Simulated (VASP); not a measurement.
# AlAs: a GW gap and what it depends on, part 2 of 3

Aim: test the GW correction to the gap of AlAs. The starting structure is a measured crystal structure from the Crystallography Open Database. Cell and atoms stay as given.

VASP 6.6.1.

Results so far: G0W0 (response cutoff 100 eV, 4×4×4 mesh) 1.86 eV; G0W0 (response cutoff 160 eV, 4×4×4 mesh) 1.96 eV.

## Step 4: G0W0 (response cutoff 240 eV, 4×4×4 mesh)

Level of this step: G0W0 on LDA; plane waves and PAW (As_GW, Al_GW) (VASP).

It reads the orbitals and their derivatives (WAVECAR and WAVEDER) of a run with the empty bands, which follows a ground-state run; neither is shown.

Input file INCAR:

```
SYSTEM = AlAs
PREC = Accurate
ENCUT = 300
ISMEAR = 0
SIGMA = 0.01
LREAL = .FALSE.
GGA = CA
NBANDS = 384
ALGO = EVGW0
NELMGW = 1
ENCUTGW = 240
NOMEGA = 40
PRECFOCK = Fast
NBANDSGW = 16
LWAVE = .FALSE.
LCHARG = .FALSE.
```

Input file POSCAR:

```
AlAs
1.0
    0.0000000000      2.8304000000      2.8304000000
    2.8304000000      0.0000000000      2.8304000000
    2.8304000000      2.8304000000      0.0000000000
As Al
1 1
Direct
    0.7500000000      0.7500000000      0.7500000000
    0.0000000000      0.0000000000      0.0000000000
```

Input file KPOINTS:

```
Automatic mesh
0
Gamma
4 4 4
0 0 0
```

PAW data sets: As_GW and Al_GW (LDA family, release 64).

Command:

```
$ mpirun -np 8 vasp_std
```

The log of the run:

```text
[banner, memory and clock lines left out]
running    8 mpi-ranks, on    1 nodes
[...]
[... a notice as in an earlier step ...]

|                                                                             |
|           W    W    AA    RRRRR   N    N  II  N    N   GGGG   !!!           |
|           W    W   A  A   R    R  NN   N  II  NN   N  G    G  !!!           |
|           W    W  A    A  R    R  N N  N  II  N N  N  G       !!!           |
|           W WW W  AAAAAA  RRRRR   N  N N  II  N  N N  G  GGG   !            |
|           WW  WW  A    A  R   R   N   NN  II  N   NN  G    G                |
|           W    W  A    A  R    R  N    N  II  N    N   GGGG   !!!           |
|                                                                             |
|     The default for ENCUTGWSOFT is different in this version of VASP.       |
|     please manually set ENCUTGWSOFT =240 in the INCAR file.                 |
|                                                                             |

[...]
total number of BLAS operations       1725.76 Gflops
NQ=   4    0.2500    0.2500    0.0000,
|.........|.........|.........|.........|.........|.........|.........|.........
 performed       2102000 updates of chi_q(r,r)
 total number of BLAS operations       2442.30 Gflops
NQ=   5    0.5000    0.2500    0.0000,
|.........|.........|.........|.........|.........|.........|.........|.........
 performed       3009000 updates of chi_q(r,r)
 total number of BLAS operations       3501.44 Gflops
NQ=   6   -0.2500    0.2500    0.0000,
|.........|.........|.........|.........|.........|.........|.........|.........
 performed       3817000 updates of chi_q(r,r)
 total number of BLAS operations       4431.04 Gflops
NQ=   7    0.5000    0.5000    0.0000,
|.........|.........|.........|.........|.........|.........|.........|.........
 performed       4281000 updates of chi_q(r,r)
 total number of BLAS operations       4990.93 Gflops
NQ=   8   -0.2500    0.5000    0.2500,
|.........|.........|.........|.........|.........|.........|.........|.........
 performed       4893000 updates of chi_q(r,r)
 total number of BLAS operations       5698.32 Gflops
 resolving degeneracies of screened two electron integrals

 calculate QP shifts <psi_nk| G(iteration)W_0 |psi_nk>: iteration 1
 entering main loop
[key lines of the parts left out:]
E-fermi :   4.0754
```

Wall time 24 s (8 MPI ranks of Intel Xeon 6975P-C (Granite Rapids), shared host); peak memory 2.2 GiB; 3 min of CPU time.

OUTCAR, selected parts (step 4):

```text
 QP shifts <psi_nk| G(iteration)W_0 |psi_nk>: iteration 1
 for sc-GW calculations column KS-energies equals QP-energies in previous step
 and V_xc(KS)=  KS-energies - (<T + V_ion + V_H > + <T+V_H+V_ion>^1  + <V_x>^1)
 k-point   1 :       0.0000    0.0000    0.0000
  band No.  KS-energies  QP-energies   sigma(KS)   V_xc(KS)     V^pw_x(r,r')   Z            occupation Imag(sigma)
      1      -8.4758      -8.9717     -11.9119     -11.1550     -17.8924       0.6552       2.0000       0.9975
      2       3.4242       2.8723     -12.2420     -11.5145     -13.2710       0.7587       2.0000      -0.0477
      3       3.4242       2.8723     -12.2420     -11.5145     -13.2710       0.7587       2.0000      -0.0477
      4       3.4242       2.8723     -12.2420     -11.5145     -13.2710       0.7587       2.0000      -0.0477
      5       5.2815       5.8401      -9.6090     -10.3367      -5.5777       0.7676       0.0000      -0.2056
      6       7.6373       7.9150      -9.0400      -9.4085      -4.5444       0.7537       0.0000      -0.1968
      7       7.6373       7.9150      -9.0400      -9.4085      -4.5444       0.7537       0.0000      -0.1968
      8       7.6373       7.9150      -9.0400      -9.4085      -4.5444       0.7537       0.0000      -0.1968
    ...

[... 1 part as in an earlier step ...]

[... 2 further parts left out ...]
[key lines of the parts left out:]
E-fermi :   4.0754
```

G0W0 (response cutoff 240 eV, 4×4×4 mesh): the quasiparticle gap on this mesh is 2.020 eV, +0.717 eV from the LDA gap on the same points, with 384 bands.

## Step 5: GW0 with iterated eigenvalues (response cutoff 160 eV, 4×4×4 mesh)

It reads the orbitals and their derivatives (WAVECAR and WAVEDER) of a run with the empty bands, which follows a ground-state run; neither is shown.

INCAR: that of step 4 with these lines changed.

```diff
@@ -7,6 +7,6 @@
 GGA = CA
-NBANDS = 384
+NBANDS = 216
 ALGO = EVGW0
-NELMGW = 1
-ENCUTGW = 240
+NELMGW = 4
+ENCUTGW = 160
 NOMEGA = 40
```

POSCAR is that of step 4.

KPOINTS is that of step 4.

Command:

```
$ mpirun -np 8 vasp_std
```

The log of the run:

```text
[banner, memory and clock lines left out]
running    8 mpi-ranks, on    1 nodes
[...]
[... a notice as in an earlier step ...]

 [... a notice as in an earlier step ...]

 LDA part: xc-table for (Slater(with rela. corr.)+CA(PZ))
 , standard interpolation
 found WAVECAR, reading the header
 POSCAR, INCAR and KPOINTS ok, starting setup
[...]
reading WAVECAR
 the WAVECAR file was read successfully
 initial charge from wavefunction
 available memory per node:     32.09 GB, setting MAXMEM to     32857

 The Fermi energy was updated, please check that it is located mid-gap
 values below the HOMO (VB) or above the LUMO (CB) will cause erroneous energies
 E-fermi :   4.0754

 calculate exact exchange contribution
 the WAVEDER file was read successfully
energies w=
    0.000    0.000    0.541    0.000    1.079    0.000    1.610    0.000
    2.133    0.000    2.646    0.000    3.147    0.000    3.637    0.000
    4.116    0.000    4.586    0.000    5.047    0.000    5.502    0.000
[...]
total number of BLAS operations        269.66 Gflops
NQ=   4    0.2500    0.2500    0.0000,
|.........|.........|.........|.........|.........|.........|.........|.........
 performed       1179000 updates of chi_q(r,r)
 total number of BLAS operations        386.32 Gflops
NQ=   5    0.5000    0.2500    0.0000,
|.........|.........|.........|.........|.........|.........|.........|.........
 performed       1688000 updates of chi_q(r,r)
 total number of BLAS operations        567.77 Gflops
NQ=   6   -0.2500    0.2500    0.0000,
|.........|.........|.........|.........|.........|.........|.........|.........
 performed       2142000 updates of chi_q(r,r)
 total number of BLAS operations        727.99 Gflops
NQ=   7    0.5000    0.5000    0.0000,
|.........|.........|.........|.........|.........|.........|.........|.........
 performed       2402000 updates of chi_q(r,r)
 total number of BLAS operations        830.74 Gflops
NQ=   8   -0.2500    0.5000    0.2500,
|.........|.........|.........|.........|.........|.........|.........|.........
 performed       2745000 updates of chi_q(r,r)
 total number of BLAS operations        949.65 Gflops
 resolving degeneracies of screened two electron integrals

 calculate QP shifts <psi_nk| G(iteration)W_0 |psi_nk>: iteration 4
 entering main loop
```

Run time: 31 s. Hardware: 8 MPI ranks; peak memory 1.4 GiB.

OUTCAR, selected parts (step 5):

```text
 QP shifts <psi_nk| G(iteration)W_0 |psi_nk>: iteration 2
 k-point   1 :       0.0000    0.0000    0.0000
  band No. old QP-enery  QP-energies   sigma(KS)   T+V_ion+V_H  V^pw_x(r,r')   Z            occupation Imag(sigma)
      1      -8.9030      -9.0358     -11.7842       2.6792     -17.8924       0.6571       2.0000       1.0792
      2       2.9587       2.8847     -12.0768      14.9387     -13.2710       0.7646       2.0000       0.0240
      3       2.9587       2.8847     -12.0768      14.9387     -13.2710       0.7646       2.0000       0.0240
      4       2.9587       2.8847     -12.0768      14.9387     -13.2710       0.7646       2.0000       0.0240
      5       5.9144       5.9847      -9.6119      15.6183      -5.5777       0.7645       0.0000      -0.1547
      6       7.9512       8.0024      -9.0266      17.0458      -4.5444       0.7541       0.0000      -0.1569
      7       7.9512       8.0024      -9.0266      17.0458      -4.5444       0.7541       0.0000      -0.1569
      8       7.9512       8.0024      -9.0266      17.0458      -4.5444       0.7541       0.0000      -0.1569
    ...

 QP shifts <psi_nk| G(iteration)W_0 |psi_nk>: iteration 3
 k-point   1 :       0.0000    0.0000    0.0000
  band No. old QP-enery  QP-energies   sigma(KS)   T+V_ion+V_H  V^pw_x(r,r')   Z            occupation Imag(sigma)
      1      -9.0358      -9.0727     -11.7711       2.6792     -17.8924       0.6565       2.0000       1.0836
      2       2.8847       2.8718     -12.0709      14.9387     -13.2710       0.7652       2.0000       0.0242
      3       2.8847       2.8718     -12.0709      14.9387     -13.2710       0.7652       2.0000       0.0242
      4       2.8847       2.8718     -12.0709      14.9387     -13.2710       0.7652       2.0000       0.0242
      5       5.9847       5.9931      -9.6227      15.6183      -5.5777       0.7653       0.0000      -0.1551
      6       8.0024       8.0109      -9.0321      17.0458      -4.5444       0.7551       0.0000      -0.1572
      7       8.0024       8.0109      -9.0321      17.0458      -4.5444       0.7551       0.0000      -0.1572
      8       8.0024       8.0109      -9.0321      17.0458      -4.5444       0.7551       0.0000      -0.1572
    ...

 QP shifts <psi_nk| G(iteration)W_0 |psi_nk>: iteration 4
 k-point   1 :       0.0000    0.0000    0.0000
  band No. old QP-enery  QP-energies   sigma(KS)   T+V_ion+V_H  V^pw_x(r,r')   Z            occupation Imag(sigma)
      1      -9.0727      -9.0822     -11.7664       2.6792     -17.8924       0.6563       2.0000       1.0859
      2       2.8718       2.8693     -12.0702      14.9387     -13.2710       0.7654       2.0000       0.0242
      3       2.8718       2.8693     -12.0702      14.9387     -13.2710       0.7654       2.0000       0.0242
      4       2.8718       2.8693     -12.0702      14.9387     -13.2710       0.7654       2.0000       0.0242
      5       5.9931       5.9940      -9.6240      15.6183      -5.5777       0.7652       0.0000      -0.1551
      6       8.0109       8.0123      -9.0330      17.0458      -4.5444       0.7552       0.0000      -0.1573
      7       8.0109       8.0123      -9.0330      17.0458      -4.5444       0.7552       0.0000      -0.1573
      8       8.0109       8.0123      -9.0330      17.0458      -4.5444       0.7552       0.0000      -0.1573
    ...

[... 3 parts as in an earlier step ...]

[... 1 further part left out ...]
[key lines of the parts left out:]
E-fermi :   4.0754
```

GW0 with iterated eigenvalues (response cutoff 160 eV, 4×4×4 mesh): the quasiparticle gap on this mesh is 2.086 eV, +0.783 eV from the LDA gap on the same points, with 216 bands.

## Step 6: G0W0 (response cutoff 100 eV, 6×6×6 mesh)

It reads the orbitals and their derivatives (WAVECAR and WAVEDER) of a run with the empty bands, which follows a ground-state run; neither is shown.

INCAR: that of step 5 with these lines changed.

```diff
@@ -7,6 +7,6 @@
 GGA = CA
-NBANDS = 216
+NBANDS = 104
 ALGO = EVGW0
-NELMGW = 4
-ENCUTGW = 160
+NELMGW = 1
+ENCUTGW = 100
 NOMEGA = 40
```

POSCAR is that of step 5.

Input file KPOINTS:

```
Automatic mesh
0
Gamma
6 6 6
0 0 0
```

Command:

```
$ mpirun -np 8 vasp_std
```

The log of the run:

```text
[banner, memory and clock lines left out]
running    8 mpi-ranks, on    1 nodes
[...]
[... a notice as in an earlier step ...]

 [... a notice as in an earlier step ...]

 LDA part: xc-table for (Slater(with rela. corr.)+CA(PZ))
 , standard interpolation
 found WAVECAR, reading the header
 POSCAR, INCAR and KPOINTS ok, starting setup
[...]
reading WAVECAR
 the WAVECAR file was read successfully
 initial charge from wavefunction
 available memory per node:     32.90 GB, setting MAXMEM to     33687

 The Fermi energy was updated, please check that it is located mid-gap
 values below the HOMO (VB) or above the LUMO (CB) will cause erroneous energies
 E-fermi :   4.0550

 calculate exact exchange contribution
 the WAVEDER file was read successfully
energies w=
    0.000    0.000    0.577    0.000    1.150    0.000    1.717    0.000
    2.275    0.000    2.822    0.000    3.357    0.000    3.880    0.000
    4.392    0.000    4.893    0.000    5.385    0.000    5.870    0.000
[...]
total number of BLAS operations        512.32 Gflops
NQ=  12   -0.3333    0.3333    0.0000,
|.........|.........|.........|.........|.........|.........|.........|.........
 performed       6622000 updates of chi_q(r,r)
 total number of BLAS operations        563.90 Gflops
NQ=  13    0.5000    0.5000    0.0000,
|.........|.........|.........|.........|.........|.........|.........|.........
 performed       6947000 updates of chi_q(r,r)
 total number of BLAS operations        594.31 Gflops
NQ=  14    0.5000    0.3333    0.1667,
|.........|.........|.........|.........|.........|.........|.........|.........
 performed       7785000 updates of chi_q(r,r)
 total number of BLAS operations        662.73 Gflops
NQ=  15   -0.3333    0.3333    0.1667,
|.........|.........|.........|.........|.........|.........|.........|.........
 performed       8570000 updates of chi_q(r,r)
 total number of BLAS operations        730.67 Gflops
NQ=  16   -0.3333    0.5000    0.1667,
|.........|.........|.........|.........|.........|.........|.........|.........
 performed       9205000 updates of chi_q(r,r)
 total number of BLAS operations        785.65 Gflops
 resolving degeneracies of screened two electron integrals

 calculate QP shifts <psi_nk| G(iteration)W_0 |psi_nk>: iteration 1
 entering main loop
```

Wall time 23 s (8 MPI ranks); peak memory 1.5 GiB.

From OUTCAR (step 6):

```text
 QP shifts <psi_nk| G(iteration)W_0 |psi_nk>: iteration 1
 for sc-GW calculations column KS-energies equals QP-energies in previous step
 and V_xc(KS)=  KS-energies - (<T + V_ion + V_H > + <T+V_H+V_ion>^1  + <V_x>^1)
 k-point   1 :       0.0000    0.0000    0.0000
  band No.  KS-energies  QP-energies   sigma(KS)   V_xc(KS)     V^pw_x(r,r')   Z            occupation Imag(sigma)
      1      -8.5100      -8.7825     -11.5757     -11.1608     -17.9054       0.6567       2.0000       1.1640
      2       3.3876       3.0862     -11.9058     -11.5099     -13.0381       0.7614       2.0000       0.0864
      3       3.3876       3.0862     -11.9058     -11.5099     -13.0381       0.7614       2.0000       0.0864
      4       3.3876       3.0862     -11.9058     -11.5099     -13.0381       0.7614       2.0000       0.0864
      5       5.2585       6.0087      -9.3694     -10.3413      -5.8704       0.7719       0.0000      -0.0656
      6       7.6292       8.0437      -8.8657      -9.4163      -4.6310       0.7529       0.0000      -0.0983
      7       7.6292       8.0437      -8.8657      -9.4163      -4.6310       0.7529       0.0000      -0.0983
      8       7.6292       8.0437      -8.8657      -9.4163      -4.6310       0.7529       0.0000      -0.0983
    ...

[... 1 part as in an earlier step ...]

[... 2 further parts left out ...]
[key lines of the parts left out:]
E-fermi :   4.0550
```

G0W0 (response cutoff 100 eV, 6×6×6 mesh): the quasiparticle gap on this mesh is 1.907 eV, +0.572 eV from the LDA gap on the same points, with 104 bands.

(Continued in part 3 of 3.)

[Lines on the potential files, build, host, timing and source positions are cut from VASP's logs without a mark.]

[Logs are printed without paths, hosts, clocks, repeated set-up lines and the standing remarks that a program may print on its own settings, such as how far it seeks lower states.]

[Hosts, paths, dates, database ids (printed as entryN), source tags and the programs' standing remarks are cut or masked in the printed files.]
